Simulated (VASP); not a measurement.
# Bi2Se3 in VASP: notebook

Runs on Bi2Se3. Level: PBEsol+D3(BJ). Tasks: single point, relaxation of the atoms.

Program: VASP 6.6.1. These are calculated values, not measurements. Logs are shortened: lines on timing, memory, paths and dates and some standing lists are left out, and cuts for length are marked.

### 1 The cell of the first run

The cell holds a slab with vacuum, 5 atoms: a = 4.267 Å, b = 4.267 Å, c = 21.966 Å, α = 90.00°, β = 90.00°, γ = 120.00°.

### 2 Single point, PBEsol+D3(BJ)

File INCAR:

```
SYSTEM = Bi2Se3
  PREC = Accurate
  ENCUT = 520
  EDIFF = 1E-6
  ISMEAR = -1
  SIGMA = 0.02
  LREAL = .FALSE.
  LASPH = .TRUE.
  NELM = 80
  ALGO = Normal
  ISIF = 2
  LWAVE = .FALSE.
  LCHARG = .FALSE.
  GGA = PS
  IVDW = 12
  NBANDS = 32
```

File KPOINTS:

```
regular mesh
0
G
  6 6 1
  0 0 0
```

File POSCAR:

```
Bi2Se3
1.0
    4.2672900000      0.0000000000      0.0000000000
   -2.1336450000      3.6955815454      0.0000000000
    0.0000000000      0.0000000000     21.9661842666
Se Bi
3 2
Direct
    0.3333333333      0.6666666667      0.6503512421
    0.6666666667      0.3333333333      0.5000000000
    0.0000000000      0.0000000000      0.3496487579
    0.0000000000      0.0000000000      0.5832128156
    0.3333333333      0.6666666667      0.4167871844
```

Potentials or basis: VASP PAW PBE potentials, release 64 (Se, Bi_d).

Launch:

```
$ cat potpaw_PBE.64/Se/POTCAR potpaw_PBE.64/Bi_d/POTCAR > POTCAR
$ mpirun -np 1 vasp_std > vasp.out
```

OUTCAR:

```text
SYSTEM = Bi2Se3
   PREC = Accurate
   ENCUT = 520
   EDIFF = 1E-6
   ISMEAR = -1
   LREAL = .FALSE.
   LASPH = .TRUE.
   NELM = 80
   ISIF = 2
   GGA = PS
   IVDW = 12
 IVDW          = 12

 ion  position               nearest neighbor table
   1  0.333  0.667  0.650-   4 2.87   4 2.87   4 2.87
   2  0.667  0.333  0.500-   5 3.07   4 3.07   5 3.07   4 3.07   4 3.07   5 3.07
   3  0.000  0.000  0.350-   5 2.87   5 2.87   5 2.87
   4  0.000  0.000  0.583-   1 2.87   1 2.87   1 2.87   2 3.07   2 3.07   2 3.07
   5  0.333  0.667  0.417-   3 2.87   3 2.87   3 2.87   2 3.07   2 3.07   2 3.07

  LATTYP: Found a hexagonal cell.
 ALAT       =     4.2672900000
 C/A-ratio  =     5.1475724093

  Lattice vectors:

 A1 = (   4.2672900000,   0.0000000000,   0.0000000000)
 A2 = (  -2.1336450000,   3.6955815454,   0.0000000000)
 A3 = (   0.0000000000,   0.0000000000,  21.9661842666)

Analysis of symmetry for initial positions (statically):
=====================================================================
 Subroutine PRICEL returns:
 Original cell was already a primitive cell.

 Routine SETGRP: Setting up the symmetry group for a
 hexagonal supercell.

 Subroutine GETGRP returns: Found 12 space group operations
 (whereof  6 operations were pure point group operations)
 out of a pool of 24 trial point group operations.

The static configuration has the point symmetry C_3v.
 The point group associated with its full space group is D_3d.

Analysis of symmetry for dynamics (positions and initial velocities):
=====================================================================
 Subroutine PRICEL returns:
 Original cell was already a primitive cell.

 Routine SETGRP: Setting up the symmetry group for a
 hexagonal supercell.

 Subroutine GETGRP returns: Found 12 space group operations
 (whereof  6 operations were pure point group operations)
 out of a pool of 24 trial point group operations.

The dynamic configuration has the point symmetry C_3v.
 The point group associated with its full space group is D_3d.

 Subroutine INISYM returns: Found 12 space group operations
 (whereof  6 operations are pure point group operations),
 and found     1 'primitive' translations

----------------------------------------------------------------------------------------

[... 78 lines left out ...]
   ENCUT  =  520.0 eV  38.22 Ry    6.18 a.u.   7.93  7.93 40.84*2*pi/ulx,y,z
   NELM   =     80;   NELMIN=  2; NELMDL= -5     # of ELM steps
   EDIFF  = 0.1E-05   stopping-criterion for ELM
   LREAL  =      F    real-space projection
   EDIFFG = 0.1E-04   stopping-criterion for IOM
   NSW    =      0    number of steps for IOM
   IBRION =     -1    ionic relax: 0-MD 1-quasi-New 2-CG
   NFREE  =      0    steps in history (QN), initial steepest desc. (CG)
   ISIF   =      2    stress and relaxation
   ISYM   =      2    0-nonsym 1-usesym 2-fastsym
   POTIM  = 0.5000    time-step for ionic-motion
   TEBEG  =    0.0;   TEEND  =   0.0 temperature during run
   PSTRESS=    0.0 pullay stress
   NELECT =      48.0000    total number of electrons
   NUPDOWN=      -1.0000    fix difference up-down
   EMIN   =  10.00;   EMAX   =-10.00  energy-range for DOS
   EFERMI =   0.00;   METHOD = LEGACY
   ISMEAR =    -1;   SIGMA  =   0.02  broadening in eV -4-tet -1-fermi 0-gaus
   EFERMI_NEDOS =   21; number of points for ismear=-14 and -15
   IALGO  =     38    algorithm
   IMIX   =      4    mixing-type and parameters
     AMIX     =   0.40;   BMIX     =  1.00
     AMIX_MAG =   1.60;   BMIX_MAG =  1.00
  volume/ion in A,a.u.               =      69.28       467.54
  Fermi-wavevector in a.u.,A,eV,Ry     =   0.847147  1.600875  9.764328  0.717658
  Thomas-Fermi vector in A             =   1.962607
   LORBIT       =      0    0 simple, 1 ext, 2 COOP (PROOUT), +10 PAW based schemes
   GGA     = PS    functional components
   LHFCALC =     F    Hartree Fock is set to
   AEXX    =    0.0000 exact exchange contribution
   IVDW    =    12    specifies the selected vdW correction
   LEPSILON=     F    determine dielectric tensor
   LRPA    =     F    only Hartree local field effects (RPA)
 non-spin polarized calculation
  energy-cutoff  :      520.00
  volume of cell :      346.41
 maximum number of plane-waves:      9408
 NGX is ok and might be reduce to    32
   NGX = 15   NGY = 15   NGZ = 81

 number of electron      47.9999993 magnetization

 Free energy of the ion-electron system (eV)
  ---------------------------------------------------
  ext. energy  EPLUGINS =         0.00000000
  ---------------------------------------------------
  free energy    TOTEN  =       -21.83944716 eV

  energy without entropy =      -21.83944696  energy(sigma->0) =      -21.83944706

 E-fermi :  -1.6850     XC(G=0):  -4.4634

 val. band max:       -1.9699178692   @ k =   0.1667   0.0000   0.0000
 cond. band min:      -1.4454239939   @ k =   0.0000   0.0000   0.0000
 fundamental gap:      0.5244938753
 Fermi energy:        -1.6849583061

 k-point     1 :       0.0000    0.0000    0.0000
  band No.  band energies     occupation
      1     -24.3238      2.00000
      2     -24.3218      2.00000
      3     -24.3171      2.00000
      4     -24.3171      2.00000
      5     -24.3153      2.00000
      6     -24.3153      2.00000
[... 234 lines left out ...]
     31       5.0305      0.00000
     32       5.0305      0.00000

------------------------ aborting loop because EDIFF is reached ----------------------------------------

 Edisp (eV)   -1.37131

 E8    (eV) :    -0.9501

  FORCE on cell =-STRESS in cart. coord.  units (eV):
  Direction    XX          YY          ZZ          XY          YZ          ZX
  --------------------------------------------------------------------------------------
  -------------------------------------------------------------------------------------
  Total      -3.76880    -3.76880    -0.01518     0.00000     0.00000     0.00000
  in kB     -17.43106   -17.43106    -0.07019     0.00000     0.00000     0.00000
  external pressure =      -11.64 kB  Pullay stress =        0.00 kB

 VOLUME and BASIS-vectors are now :
 -----------------------------------------------------------------------------
  energy-cutoff  :      520.00
  volume of cell :      346.41
      direct lattice vectors                 reciprocal lattice vectors
     4.267290000  0.000000000  0.000000000     0.234340764  0.135296703  0.000000000
    -2.133645000  3.695581545  0.000000000     0.000000000  0.270593407  0.000000000
     0.000000000  0.000000000 21.966184267     0.000000000  0.000000000  0.045524520

 POSITION                                       TOTAL-FORCE (eV/Angst)
 -----------------------------------------------------------------------------------
     -0.00000      2.46372     14.28574         0.000000     -0.000000      0.020164
      2.13365      1.23186     10.98309         0.000000     -0.000000      0.000000
      0.00000      0.00000      7.68045        -0.000000      0.000000     -0.020164
      0.00000      0.00000     12.81096        -0.000000     -0.000000     -0.027564
     -0.00000      2.46372      9.15522         0.000000     -0.000000      0.027564
 -----------------------------------------------------------------------------------
    total drift:                                0.000000     -0.000000     -0.000086

  FREE ENERGIE OF THE ION-ELECTRON SYSTEM (eV)
  ---------------------------------------------------
  free  energy   TOTEN  =       -23.2107611345 eV

  energy  without entropy=      -23.2107609331  energy(sigma->0) =      -23.21076103
```

stdout:

```text
POSCAR found type information on POSCAR SeBi
 POSCAR found :  2 types and       5 ions
 scaLAPACK will be used
 -----------------------------------------------------------------------------
|                                                                             |
|                                                                             |
|     You enforced a specific xc type in the INCAR file but a different       |
|     I HOPE YOU KNOW WHAT YOU ARE DOING!                                     |
|                                                                             |
 -----------------------------------------------------------------------------

 LDA part: xc-table for (Slater+PW92), standard interpolation
 POSCAR, INCAR and KPOINTS ok, starting setup
 FFT: planning ... GRIDC
 FFT: planning ... GRID_SOFT
 FFT: planning ... GRID
 WAVECAR not read
 entering main loop
```

Run time: 76 s. Hardware: 1 thread of Intel Xeon 6975P-C (Granite Rapids), shared host; peak memory 0.44 GiB.

What came out:

```
Free energy                : -23.2108 eV
Largest force              : 0.028 eV/Å
Band gap on the k mesh     : 0.52 eV, indirect (least direct gap 0.98 eV)
Dispersion energy per atom : -0.274 eV
```

Forces in eV/Å, atoms in the order of the input:
```
Se   0.000  0.000  0.020
Se   0.000  0.000  0.000
Se   0.000  0.000 -0.020
Bi   0.000  0.000 -0.028
Bi   0.000  0.000  0.028
```

Levels at points of the mesh, in eV from the valence-band top:
```csv
k point,band 20,band 21,band 22,band 23,band 24,band 25,band 26,band 27,band 28,band 29
"(0.00, 0.00, 0.00)",-1.12,-0.75,-0.75,-0.48,-0.45,0.52,1.99,1.99,2.42,3.20
"(0.50, 0.00, 0.00)",-2.09,-1.52,-0.72,-0.62,-0.41,1.72,3.03,3.44,3.67,4.69
```

Caveat: the PAW data sets were made with another functional, which shifts forces and pressure a little; spin-orbit coupling is left out, which moves the levels of the heavy elements.

### 3 Relaxation of the atoms, PBEsol+D3(BJ)

File INCAR:

```
ALGO = Normal
EDIFF = 1E-7
EDIFFG = -0.03
ENCUT = 520
GGA = PS
IBRION = 2
ISIF = 2
ISMEAR = -1
IVDW = 12
LASPH = True
LCHARG = False
LREAL = False
LWAVE = False
NELM = 80
NSW = 65
PREC = Accurate
SIGMA = 0.02
```

File KPOINTS:

```
k-points
0
Gamma
  6 6 1
```

File POSCAR:

```
Bi2Se3
1.0
    4.2672900000      0.0000000000      0.0000000000
   -2.1336450000      3.6955815454      0.0000000000
    0.0000000000      0.0000000000     21.9661842666
Se Bi
3 2
Direct
    0.3333333330      0.6666666670      0.6585660980
    0.6666666670      0.3333333330      0.5000000000
    0.0000000000      0.0000000000      0.3414339020
    0.0000000000      0.0000000000      0.5879522560
    0.3333333330      0.6666666670      0.4120477440
```

Potentials or basis: VASP PAW PBE potentials, release 64 (Se, Bi_d).

Launch:

```
$ cat potpaw_PBE.64/Se/POTCAR potpaw_PBE.64/Bi_d/POTCAR > POTCAR
$ mpirun -np 1 vasp_std > vasp.out
```

Wall time 5.3 min (1 thread of Intel Xeon 6975P-C (Granite Rapids), shared host); peak memory 0.48 GiB.

Results (log left out):

```
Free energy                  : -23.2108 eV
Energy gained by relaxing    : 17.2 meV/atom
Ionic steps                  : 6
Largest force after relaxing : 0.012 eV/Å
Band gap on the k mesh       : 0.52 eV, indirect (least direct gap 0.97 eV)
Dispersion energy per atom   : -0.274 eV
```

Forces on the atoms (eV/Å):
```
Se   0.000  0.000  0.012
Se   0.000  0.000  0.000
Se   0.000  0.000 -0.012
Bi   0.000  0.000 -0.007
Bi   0.000  0.000  0.007
```

The path:
| step | energy change (eV) | largest force (eV/Å) | pressure (GPa) |
| --- | --- | --- | --- |
| 1 | 0.0000 | 0.4707 | -2.24 |
| 2 | -0.0185 | 0.3415 | -2.08 |
| 3 | -0.0390 | 0.4375 | -1.65 |
| 4 | -0.0549 | 0.3589 | -1.57 |
| 5 | -0.0831 | 0.1161 | -1.29 |
| 6 | -0.0858 | 0.0115 | -1.16 |

Final structure:
```
Se Bi
1.0
     4.26729    0.00000    0.00000
    -2.13365    3.69558    0.00000
     0.00000    0.00000   21.96618
Se Bi
3 2
Direct
  0.33333 0.66667 0.65029
  0.66667 0.33333 0.50000
  0.00000 0.00000 0.34971
  0.00000 0.00000 0.58307
  0.33333 0.66667 0.41693
```

Levels at points of the mesh, in eV from the valence-band top:
```
           k point  band 21  band 22  band 23  band 24  band 25  band 26  band 27  band 28
(0.00, 0.00, 0.00)    -0.75    -0.75    -0.48    -0.45     0.52     1.99     1.99     2.42
(0.50, 0.00, 0.00)    -1.52    -0.72    -0.62    -0.41     1.72     3.03     3.44     3.67
```

Caveat: the PAW data sets were made with another functional, which shifts forces and pressure a little; spin-orbit coupling is left out, which moves the levels of the heavy elements.
